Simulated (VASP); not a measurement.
**Si: single point with PBE**

Si:

```
CELL_PARAMETERS angstrom
2.44400 0.00000 0.00000
-1.22200 2.11657 0.00000
0.00000 0.00000 4.15200
ATOMIC_POSITIONS crystal
Si 0.33333 0.66667 0.25000
Si 0.66667 0.33333 0.75000
```

This isn't the form of Si at room conditions, which is diamond.

```json
{"Program": "VASP 6.6.1", "Task": "single point", "Functional": "PBE", "Potentials or basis": "VASP PAW PBE potentials, release 64 (Si)", "Cutoff": "520 eV", "k mesh": "13 × 13 × 7", "Occupations": "methfessel-paxton, width 0.2 eV", "Spin": "no spin polarisation", "Dipole correction": "no", "Further INCAR settings": "ALGO = Normal; EDIFF = 1e-06; NBANDS = 11"}
```

```json
{"Pressure": "49.3 GPa", "Band gap on the k mesh": "none (metal or under the smearing width)"}
```

Stress tensor (GPa, compression positive):
```
49.67  0.00  0.00
 0.00 49.67  0.00
 0.00  0.00 48.71
```

Levels at points of the mesh, in eV from the Fermi level:
```tsv
k point	band 1	band 2	band 3	band 4	band 5	band 6	band 7	band 8	band 9
(0.00, 0.00, 0.00)	-17.47	-9.25	-9.21	11.49	11.49	11.84	11.87	11.87	14.01
```

It took 6.2 s on 1 thread of Intel(R) Xeon(R) 6975P-C (Granite Rapids) (shared host), peak memory 0.13 GiB.

Caveat: the pressure on the cell as given is tens of GPa.
